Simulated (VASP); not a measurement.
# Rb3Tl (Fm-3m) in VASP: a series of runs, part 2 of 2

VASP 6.6.1.

### 3 Single point, BLYP

File INCAR:

```
SYSTEM = Rb3Tl
PREC = Accurate ; ENCUT = 500
EDIFF = 1E-6 ; ISMEAR = -1
SIGMA = 0.1 ; LREAL = .False.
LASPH = .True. ; NELM = 120
ALGO = Normal ; ISIF = 2
LWAVE = .False. ; LCHARG = .True.
GGA = B5 ; ALDAX = 1.0
AGGAX = 1.0 ; AGGAC = 1.0
ALDAC = 0.0 ; LELF = .True.
LVHAR = .True. ; NBANDS = 28
GGA_COMPAT = .False.
```

File KPOINTS:

```
Automatic mesh
0
Gamma
  5 5 5
  0 0 0
```

File POSCAR:

```
Rb3Tl
1.0
    0.0000000000      4.9123200000      4.9123200000
    4.9123200000      0.0000000000      4.9123200000
    4.9123200000      4.9123200000      0.0000000000
Rb Tl
3 1
Direct
    0.2500000000      0.2500000000      0.2500000000
    0.7500000000      0.7500000000      0.7500000000
    0.5000000000      0.5000000000      0.5000000000
    0.0000000000      0.0000000000      0.0000000000
```

Potentials or basis: VASP PAW PBE potentials, release 64 (Rb_sv, Tl_d).

Command:

```sh
> cat potpaw_PBE.64/Rb_sv/POTCAR potpaw_PBE.64/Tl_d/POTCAR > POTCAR
> mpirun -np 1 vasp_std > vasp.out
```

OUTCAR:

```text
SYSTEM = Rb3Tl
   PREC = Accurate
   ENCUT = 500
   EDIFF = 1E-6
   ISMEAR = -1
   LREAL = .False.
   LASPH = .True.
   NELM = 120
   ISIF = 2
   GGA = B5

 ion  position               nearest neighbor table
   1  0.250  0.250  0.250-   4 4.25   4 4.25   4 4.25   3 4.25   4 4.25   3 4.25   3 4.25   3 4.25
                             2 4.91   2 4.91   2 4.91   2 4.91   2 4.91   2 4.91
   2  0.750  0.750  0.750-   3 4.25   3 4.25   3 4.25   3 4.25   4 4.25   4 4.25   4 4.25   4 4.25
                             1 4.91   1 4.91   1 4.91   1 4.91   1 4.91   1 4.91
   3  0.500  0.500  0.500-   1 4.25   1 4.25   1 4.25   1 4.25   2 4.25   2 4.25   2 4.25   2 4.25
                             4 4.91   4 4.91   4 4.91   4 4.91   4 4.91   4 4.91
   4  0.000  0.000  0.000-   2 4.25   2 4.25   2 4.25   1 4.25   2 4.25   1 4.25   1 4.25   1 4.25
                             3 4.91   3 4.91   3 4.91   3 4.91   3 4.91   3 4.91

  LATTYP: Found a face centered cubic cell.
 ALAT       =     9.8246400000

  Lattice vectors:

 A1 = (   0.0000000000,   4.9123200000,   4.9123200000)
 A2 = (   4.9123200000,   0.0000000000,   4.9123200000)
 A3 = (   4.9123200000,   4.9123200000,   0.0000000000)

Analysis of symmetry for initial positions (statically):
=====================================================================
 Subroutine PRICEL returns:
 Original cell was already a primitive cell.

 Routine SETGRP: Setting up the symmetry group for a
 face centered cubic supercell.

 Subroutine GETGRP returns: Found 48 space group operations
 (whereof 48 operations were pure point group operations)
 out of a pool of 48 trial point group operations.

The static configuration has the point symmetry O_h .

Analysis of symmetry for dynamics (positions and initial velocities):
=====================================================================
 Subroutine PRICEL returns:
 Original cell was already a primitive cell.

 Routine SETGRP: Setting up the symmetry group for a
 face centered cubic supercell.

[... 112 lines left out ...]
     AMIX     =   0.40;   BMIX     =  1.00
     AMIX_MAG =   1.60;   BMIX_MAG =  1.00
  volume/ion in A,a.u.               =      59.27       399.97
  Fermi-wavevector in a.u.,A,eV,Ry     =   0.904617  1.709479 11.134087  0.818332
  Thomas-Fermi vector in A             =   2.028086
   LORBIT       =      0    0 simple, 1 ext, 2 COOP (PROOUT), +10 PAW based schemes
   GGA     = B5    functional components
   LHFCALC =     F    Hartree Fock is set to
   AEXX    =    0.0000 exact exchange contribution
   IVDW    =     0    specifies the selected vdW correction
   LEPSILON=     F    determine dielectric tensor
   LRPA    =     F    only Hartree local field effects (RPA)
 non-spin polarized calculation
  energy-cutoff  :      500.00
  volume of cell :      237.08
 maximum number of plane-waves:      6041
 NGX is ok and might be reduce to    54
   NGX = 25   NGY = 25   NGZ = 25

 number of electron      39.9999998 magnetization

 Free energy of the ion-electron system (eV)
  ---------------------------------------------------
  ext. energy  EPLUGINS =         0.00000000
  ---------------------------------------------------
  free energy    TOTEN  =        -3.63213705 eV

  energy without entropy =       -3.45942949  energy(sigma->0) =       -3.54578327

 E-fermi :   1.6352     XC(G=0):  -6.2515

 val. band max:        1.5642355047   @ k =  -0.4000   0.4000   0.2000
 cond. band min:       1.7425237490   @ k =   0.4000   0.0000   0.0000
 fundamental gap:      0.1782882443
 Fermi energy:         1.6351784327

 k-point     1 :       0.0000    0.0000    0.0000
  band No.  band energies     occupation
      1     -27.5262      2.00000
      2     -27.0446      2.00000
      3     -27.0395      2.00000
      4     -11.6909      2.00000
      5     -11.6909      2.00000
      6     -11.6909      2.00000
[... 299 lines left out ...]
     27       4.5202      0.00000
     28       4.8288      0.00000

------------------------ aborting loop because EDIFF is reached ----------------------------------------

  FORCE on cell =-STRESS in cart. coord.  units (eV):
  Direction    XX          YY          ZZ          XY          YZ          ZX
  --------------------------------------------------------------------------------------
  -------------------------------------------------------------------------------------
  Total        0.5242238      0.5242238      0.5242238     -0.0000000     -0.0000000     -0.0000000
  in kB        3.5427242      3.5427242      3.5427242     -0.0000000     -0.0000000     -0.0000000
  external PRESSURE =       3.5427242 kB  Pullay stress =       0.0000000 kB

 VOLUME and BASIS-vectors are now :
 -----------------------------------------------------------------------------
  energy-cutoff  :      500.00
  volume of cell :      237.08
      direct lattice vectors                 reciprocal lattice vectors
     0.000000000  4.912320000  4.912320000    -0.101784900  0.101784900  0.101784900
     4.912320000  0.000000000  4.912320000     0.101784900 -0.101784900  0.101784900
     4.912320000  4.912320000  0.000000000     0.101784900  0.101784900 -0.101784900

 POSITION                                       TOTAL-FORCE (eV/Angst)
 -----------------------------------------------------------------------------------
      2.45616      2.45616      2.45616        -0.000000      0.000000      0.000000
      7.36848      7.36848      7.36848         0.000000      0.000000     -0.000000
      4.91232      4.91232      4.91232        -0.000000     -0.000000     -0.000000
      0.00000      0.00000      0.00000        -0.000000     -0.000000     -0.000000
 -----------------------------------------------------------------------------------
    total drift:                                0.000000      0.000000     -0.000000

  FREE ENERGIE OF THE ION-ELECTRON SYSTEM (eV)
  ---------------------------------------------------
  free  energy   TOTEN  =        -3.6321370507 eV

  energy  without entropy=       -3.4594294931  energy(sigma->0) =       -3.54578327
```

OSZICAR:

```text
N       E                     dE             d eps       ncg     rms          rms(c)
DAV:   1     0.239828304587E+03    0.23983E+03   -0.16832E+04   560   0.113E+03
DAV:   2     0.134227168390E+02   -0.22641E+03   -0.22322E+03   708   0.248E+02
DAV:   3    -0.314039708150E+01   -0.16563E+02   -0.16391E+02   736   0.591E+01
DAV:   4    -0.386206658056E+01   -0.72167E+00   -0.71842E+00   812   0.101E+01
DAV:   5    -0.387953612277E+01   -0.17470E-01   -0.17468E-01   780   0.159E+00    0.258E+00
DAV:   6    -0.369021178117E+01    0.18932E+00   -0.24455E-01   644   0.174E+00    0.150E+00
DAV:   7    -0.362679933937E+01    0.63412E-01   -0.31404E-01   672   0.184E+00    0.625E-01
DAV:   8    -0.363184108353E+01   -0.50417E-02   -0.33610E-02   692   0.552E-01    0.820E-02
DAV:   9    -0.363192867413E+01   -0.87591E-04   -0.11591E-03   768   0.109E-01    0.575E-02
DAV:  10    -0.363211397316E+01   -0.18530E-03   -0.39291E-04   640   0.844E-02    0.148E-02
DAV:  11    -0.363213353108E+01   -0.19558E-04   -0.45218E-05   732   0.255E-02    0.480E-03
DAV:  12    -0.363213584104E+01   -0.23100E-05   -0.31305E-06   484   0.714E-03    0.173E-03
DAV:  13    -0.363213692410E+01   -0.10831E-05   -0.22189E-06   444   0.532E-03    0.835E-04
DAV:  14    -0.363213705073E+01   -0.12663E-06   -0.29002E-07   392   0.228E-03
   1 F= -.36321371E+01 E0= -.35457833E+01  d E =-.172708E+00
```

It took 2.3 min on 1 thread of AMD EPYC 7R13 (Zen 3), shared host; peak memory 0.37 GiB.

What came out:

```
Free energy            : -3.6321 eV
Pressure               : 0.4 GPa
Band gap on the k mesh : zero (bands 20 and 21 overlap by 0.27 eV)
```

Caveat: the PAW data sets were made with another functional, which shifts forces and pressure a little; spin-orbit coupling is left out, which moves the levels of the heavy elements.

### 4 Single point, PBEsol

File INCAR:

```
SYSTEM = Rb3Tl
ALGO = Normal
EDIFF = 1E-6
ENCUT = 500
GGA = PS
GGA_COMPAT = .FALSE.
ISIF = 2
ISMEAR = -1
LASPH = .TRUE.
LCHARG = .TRUE.
LELF = .TRUE.
LREAL = .FALSE.
LVHAR = .TRUE.
LWAVE = .FALSE.
NBANDS = 28
NELM = 120
PREC = Accurate
SIGMA = 0.1
```

File KPOINTS:

```
k-points
0
G
  5 5 5
  0 0 0
```

POSCAR is that of step 3.

Potentials or basis: VASP PAW PBE potentials, release 64 (Rb_sv, Tl_d).

Command:

```sh
> cat potpaw_PBE.64/Rb_sv/POTCAR potpaw_PBE.64/Tl_d/POTCAR > POTCAR
> mpirun -np 1 vasp_std > vasp.out
```

OUTCAR:

```text
SYSTEM = Rb3Tl
   EDIFF = 1E-6
   ENCUT = 500
   GGA = PS
   ISIF = 2
   ISMEAR = -1
   LASPH = .TRUE.
   LREAL = .FALSE.
   NELM = 120
   PREC = Accurate

 ion  position               nearest neighbor table
   1  0.250  0.250  0.250-   4 4.25   4 4.25   4 4.25   3 4.25   4 4.25   3 4.25   3 4.25   3 4.25
                             2 4.91   2 4.91   2 4.91   2 4.91   2 4.91   2 4.91
   2  0.750  0.750  0.750-   3 4.25   3 4.25   3 4.25   3 4.25   4 4.25   4 4.25   4 4.25   4 4.25
                             1 4.91   1 4.91   1 4.91   1 4.91   1 4.91   1 4.91
   3  0.500  0.500  0.500-   1 4.25   1 4.25   1 4.25   1 4.25   2 4.25   2 4.25   2 4.25   2 4.25
                             4 4.91   4 4.91   4 4.91   4 4.91   4 4.91   4 4.91
   4  0.000  0.000  0.000-   2 4.25   2 4.25   2 4.25   1 4.25   2 4.25   1 4.25   1 4.25   1 4.25
                             3 4.91   3 4.91   3 4.91   3 4.91   3 4.91   3 4.91

  LATTYP: Found a face centered cubic cell.
 ALAT       =     9.8246400000

  Lattice vectors:

 A1 = (   0.0000000000,   4.9123200000,   4.9123200000)
 A2 = (   4.9123200000,   0.0000000000,   4.9123200000)
 A3 = (   4.9123200000,   4.9123200000,   0.0000000000)

Analysis of symmetry for initial positions (statically):
=====================================================================
 Subroutine PRICEL returns:
 Original cell was already a primitive cell.

 Routine SETGRP: Setting up the symmetry group for a
 face centered cubic supercell.

 Subroutine GETGRP returns: Found 48 space group operations
 (whereof 48 operations were pure point group operations)
 out of a pool of 48 trial point group operations.

The static configuration has the point symmetry O_h .

Analysis of symmetry for dynamics (positions and initial velocities):
=====================================================================
 Subroutine PRICEL returns:
 Original cell was already a primitive cell.

 Routine SETGRP: Setting up the symmetry group for a
 face centered cubic supercell.

 Subroutine GETGRP returns: Found 48 space group operations
 (whereof 48 operations were pure point group operations)
 out of a pool of 48 trial point group operations.

The dynamic configuration has the point symmetry O_h .

 Subroutine INISYM returns: Found 48 space group operations
 (whereof 48 operations are pure point group operations),
 and found     1 'primitive' translations

----------------------------------------------------------------------------------------

                                     Primitive cell

  volume of cell :     237.0773

  direct lattice vectors                    reciprocal lattice vectors
     0.000000000  4.912320000  4.912320000    -0.101784900  0.101784900  0.101784900
     4.912320000  0.000000000  4.912320000     0.101784900 -0.101784900  0.101784900
     4.912320000  4.912320000  0.000000000     0.101784900  0.101784900 -0.101784900

  length of vectors
     6.947069567  6.947069567  6.947069567     0.176296618  0.176296618  0.176296618

  position of ions in fractional coordinates (direct lattice)
     0.250000000  0.250000000  0.250000000
     0.750000000  0.750000000  0.750000000
     0.500000000  0.500000000  0.500000000
     0.000000000  0.000000000  0.000000000

  ion indices of the primitive-cell ions
[... 30 lines left out ...]
 Found     10 irreducible k-points:

 Following reciprocal coordinates:
            Coordinates               Weight
  0.000000  0.000000  0.000000      1.000000
  0.200000  0.000000  0.000000      8.000000
  0.400000  0.000000  0.000000      8.000000
  0.200000  0.200000  0.000000      6.000000
  0.400000  0.200000  0.000000     24.000000
 -0.400000  0.200000  0.000000     24.000000
 -0.200000  0.200000  0.000000     12.000000
  0.400000  0.400000  0.000000      6.000000
 -0.400000  0.400000  0.000000     12.000000
 -0.400000  0.400000  0.200000     24.000000
   k-points           NKPTS =     10   k-points in BZ     NKDIM =     10   number of bands    NBANDS=     28
   number of dos      NEDOS =    301   number of ions     NIONS =      4
   total plane-waves  NPLWV = 157464
   dimension x,y,z NGX =    54 NGY =   54 NGZ =   54
   dimension x,y,z NGXF=   108 NGYF=  108 NGZF=  108
   ions per type =               3   1
   NGX,Y,Z   is equivalent  to a cutoff of  12.92, 12.92, 12.92 a.u.
   NGXF,Y,Z  is equivalent  to a cutoff of  25.84, 25.84, 25.84 a.u.
 SYSTEM =  Rb3Tl
   PREC   = accura    normal or accurate (medium, high low for compatibility)
   ISTART =      0    job   : 0-new  1-cont  2-samecut
   ICHARG =      2    charge: 1-file 2-atom 10-const
   ISPIN  =      1    spin polarized calculation?
   LNONCOLLINEAR =      F non collinear calculations
   LSORBIT =      F    spin-orbit coupling
   LASPH  =      T    aspherical Exc in radial PAW
   ENCUT  =  500.0 eV  36.75 Ry    6.06 a.u.  12.67 12.67 12.67*2*pi/ulx,y,z
   NELM   =    120;   NELMIN=  2; NELMDL= -5     # of ELM steps
   EDIFF  = 0.1E-05   stopping-criterion for ELM
   LREAL  =      F    real-space projection
   EDIFFG = 0.1E-04   stopping-criterion for IOM
   NSW    =      0    number of steps for IOM
   IBRION =     -1    ionic relax: 0-MD 1-quasi-New 2-CG
   NFREE  =      0    steps in history (QN), initial steepest desc. (CG)
   ISIF   =      2    stress and relaxation
   ISYM   =      2    0-nonsym 1-usesym 2-fastsym
   POTIM  = 0.5000    time-step for ionic-motion
   TEBEG  =    0.0;   TEEND  =   0.0 temperature during run
   PSTRESS=    0.0 pullay stress
   NELECT =      40.0000    total number of electrons
   NUPDOWN=      -1.0000    fix difference up-down
   EMIN   =  10.00;   EMAX   =-10.00  energy-range for DOS
   EFERMI =   0.00;   METHOD = LEGACY
   ISMEAR =    -1;   SIGMA  =   0.10  broadening in eV -4-tet -1-fermi 0-gaus
   EFERMI_NEDOS =   21; number of points for ismear=-14 and -15
   IALGO  =     38    algorithm
   IMIX   =      4    mixing-type and parameters
     AMIX     =   0.40;   BMIX     =  1.00
     AMIX_MAG =   1.60;   BMIX_MAG =  1.00
  volume/ion in A,a.u.               =      59.27       399.97
  Fermi-wavevector in a.u.,A,eV,Ry     =   0.904617  1.709479 11.134087  0.818332
  Thomas-Fermi vector in A             =   2.028086
   LORBIT       =      0    0 simple, 1 ext, 2 COOP (PROOUT), +10 PAW based schemes
   GGA     = PS    functional components
   LHFCALC =     F    Hartree Fock is set to
   AEXX    =    0.0000 exact exchange contribution
   IVDW    =     0    specifies the selected vdW correction
   LEPSILON=     F    determine dielectric tensor
   LRPA    =     F    only Hartree local field effects (RPA)
 non-spin polarized calculation
  energy-cutoff  :      500.00
  volume of cell :      237.08
 maximum number of plane-waves:      6041
 NGX is ok and might be reduce to    54
   NGX = 25   NGY = 25   NGZ = 25

 number of electron      39.9999998 magnetization

 Free energy of the ion-electron system (eV)
  ---------------------------------------------------
  ext. energy  EPLUGINS =         0.00000000
  ---------------------------------------------------
  free energy    TOTEN  =        -5.46022621 eV

  energy without entropy =       -5.29602076  energy(sigma->0) =       -5.37812348

 E-fermi :   1.0684     XC(G=0):  -6.7890

 val. band max:        0.9841784483   @ k =  -0.2000   0.2000   0.0000
 cond. band min:       1.1894097729   @ k =  -0.4000   0.2000   0.0000
 fundamental gap:      0.2052313246
 Fermi energy:         1.0683768011

 k-point     1 :       0.0000    0.0000    0.0000
  band No.  band energies     occupation
      1     -27.8120      2.00000
      2     -27.3569      2.00000
      3     -27.3516      2.00000
      4     -11.9343      2.00000
      5     -11.9343      2.00000
      6     -11.9343      2.00000
[... 299 lines left out ...]
     27       4.0651      0.00000
     28       4.3501      0.00000

------------------------ aborting loop because EDIFF is reached ----------------------------------------

  FORCE on cell =-STRESS in cart. coord.  units (eV):
  Direction    XX          YY          ZZ          XY          YZ          ZX
  --------------------------------------------------------------------------------------
  -------------------------------------------------------------------------------------
  Total       -0.5095027     -0.5095027     -0.5095027      0.0000000      0.0000000      0.0000000
  in kB       -3.4432389     -3.4432389     -3.4432389      0.0000000      0.0000000      0.0000000
  external PRESSURE =      -3.4432389 kB  Pullay stress =       0.0000000 kB

 VOLUME and BASIS-vectors are now :
 -----------------------------------------------------------------------------
  energy-cutoff  :      500.00
  volume of cell :      237.08
      direct lattice vectors                 reciprocal lattice vectors
     0.000000000  4.912320000  4.912320000    -0.101784900  0.101784900  0.101784900
     4.912320000  0.000000000  4.912320000     0.101784900 -0.101784900  0.101784900
     4.912320000  4.912320000  0.000000000     0.101784900  0.101784900 -0.101784900

 POSITION                                       TOTAL-FORCE (eV/Angst)
 -----------------------------------------------------------------------------------
      2.45616      2.45616      2.45616         0.000000      0.000000     -0.000000
      7.36848      7.36848      7.36848        -0.000000     -0.000000      0.000000
      4.91232      4.91232      4.91232         0.000000      0.000000      0.000000
      0.00000      0.00000      0.00000         0.000000      0.000000      0.000000
 -----------------------------------------------------------------------------------
    total drift:                                0.000000      0.000000     -0.000000

  FREE ENERGIE OF THE ION-ELECTRON SYSTEM (eV)
  ---------------------------------------------------
  free  energy   TOTEN  =        -5.4602262086 eV

  energy  without entropy=       -5.2960207570  energy(sigma->0) =       -5.37812348
```

OSZICAR:

```text
N       E                     dE             d eps       ncg     rms          rms(c)
DAV:   1     0.237145997700E+03    0.23715E+03   -0.16803E+04   560   0.113E+03
DAV:   2     0.117273781449E+02   -0.22542E+03   -0.22213E+03   708   0.246E+02
DAV:   3    -0.492628140167E+01   -0.16654E+02   -0.16493E+02   724   0.584E+01
DAV:   4    -0.562389515184E+01   -0.69761E+00   -0.69473E+00   804   0.993E+00
DAV:   5    -0.563984191787E+01   -0.15947E-01   -0.15946E-01   748   0.157E+00    0.275E+00
DAV:   6    -0.550623499737E+01    0.13361E+00   -0.16370E-01   628   0.147E+00    0.179E+00
DAV:   7    -0.545734527567E+01    0.48890E-01   -0.24671E-01   640   0.163E+00    0.622E-01
DAV:   8    -0.546015639191E+01   -0.28111E-02   -0.28261E-02   680   0.545E-01    0.943E-02
DAV:   9    -0.546021020251E+01   -0.53811E-04   -0.69689E-04   772   0.907E-02    0.422E-02
DAV:  10    -0.546022508155E+01   -0.14879E-04   -0.87437E-05   716   0.464E-02    0.165E-02
DAV:  11    -0.546022677226E+01   -0.16907E-05   -0.14889E-05   600   0.150E-02    0.507E-03
DAV:  12    -0.546022620859E+01    0.56367E-06   -0.14639E-06   488   0.505E-03
   1 F= -.54602262E+01 E0= -.53781235E+01  d E =-.164205E+00
```

It took 77 s on 1 thread of AMD EPYC 7R13 (Zen 3), shared host; peak memory 0.37 GiB.

Results:

- Free energy: -5.4602 eV
- Pressure: -0.3 GPa
- Band gap on the k mesh: zero (bands 20 and 21 overlap by 0.32 eV)

Caveat: the PAW data sets were made with another functional, which shifts forces and pressure a little; spin-orbit coupling is left out, which moves the levels of the heavy elements.

### 5 The runs side by side

```csv
level,potentials or basis,gap on the mesh (eV),pressure (GPa)
LDA,"VASP PAW LDA potentials, release 64 (Rb_sv, Tl_d)",none,-0.9
BLYP,"VASP PAW PBE potentials, release 64 (Rb_sv, Tl_d)",none,0.4
PBEsol,"VASP PAW PBE potentials, release 64 (Rb_sv, Tl_d)",none,-0.3
```

Alike in all rows: task single point; no spin polarisation; cell as given; k mesh 5 × 5 × 5; cutoff (eV) 500; smearing fermi-dirac 0.1 eV.

Caveats: spin-orbit coupling is left out, which moves the levels of the heavy elements; the PAW data sets were made with another functional, which shifts forces and pressure a little (at least some runs).

Total energies depend on the potentials used, so only differences within one code and one set of settings carry meaning.
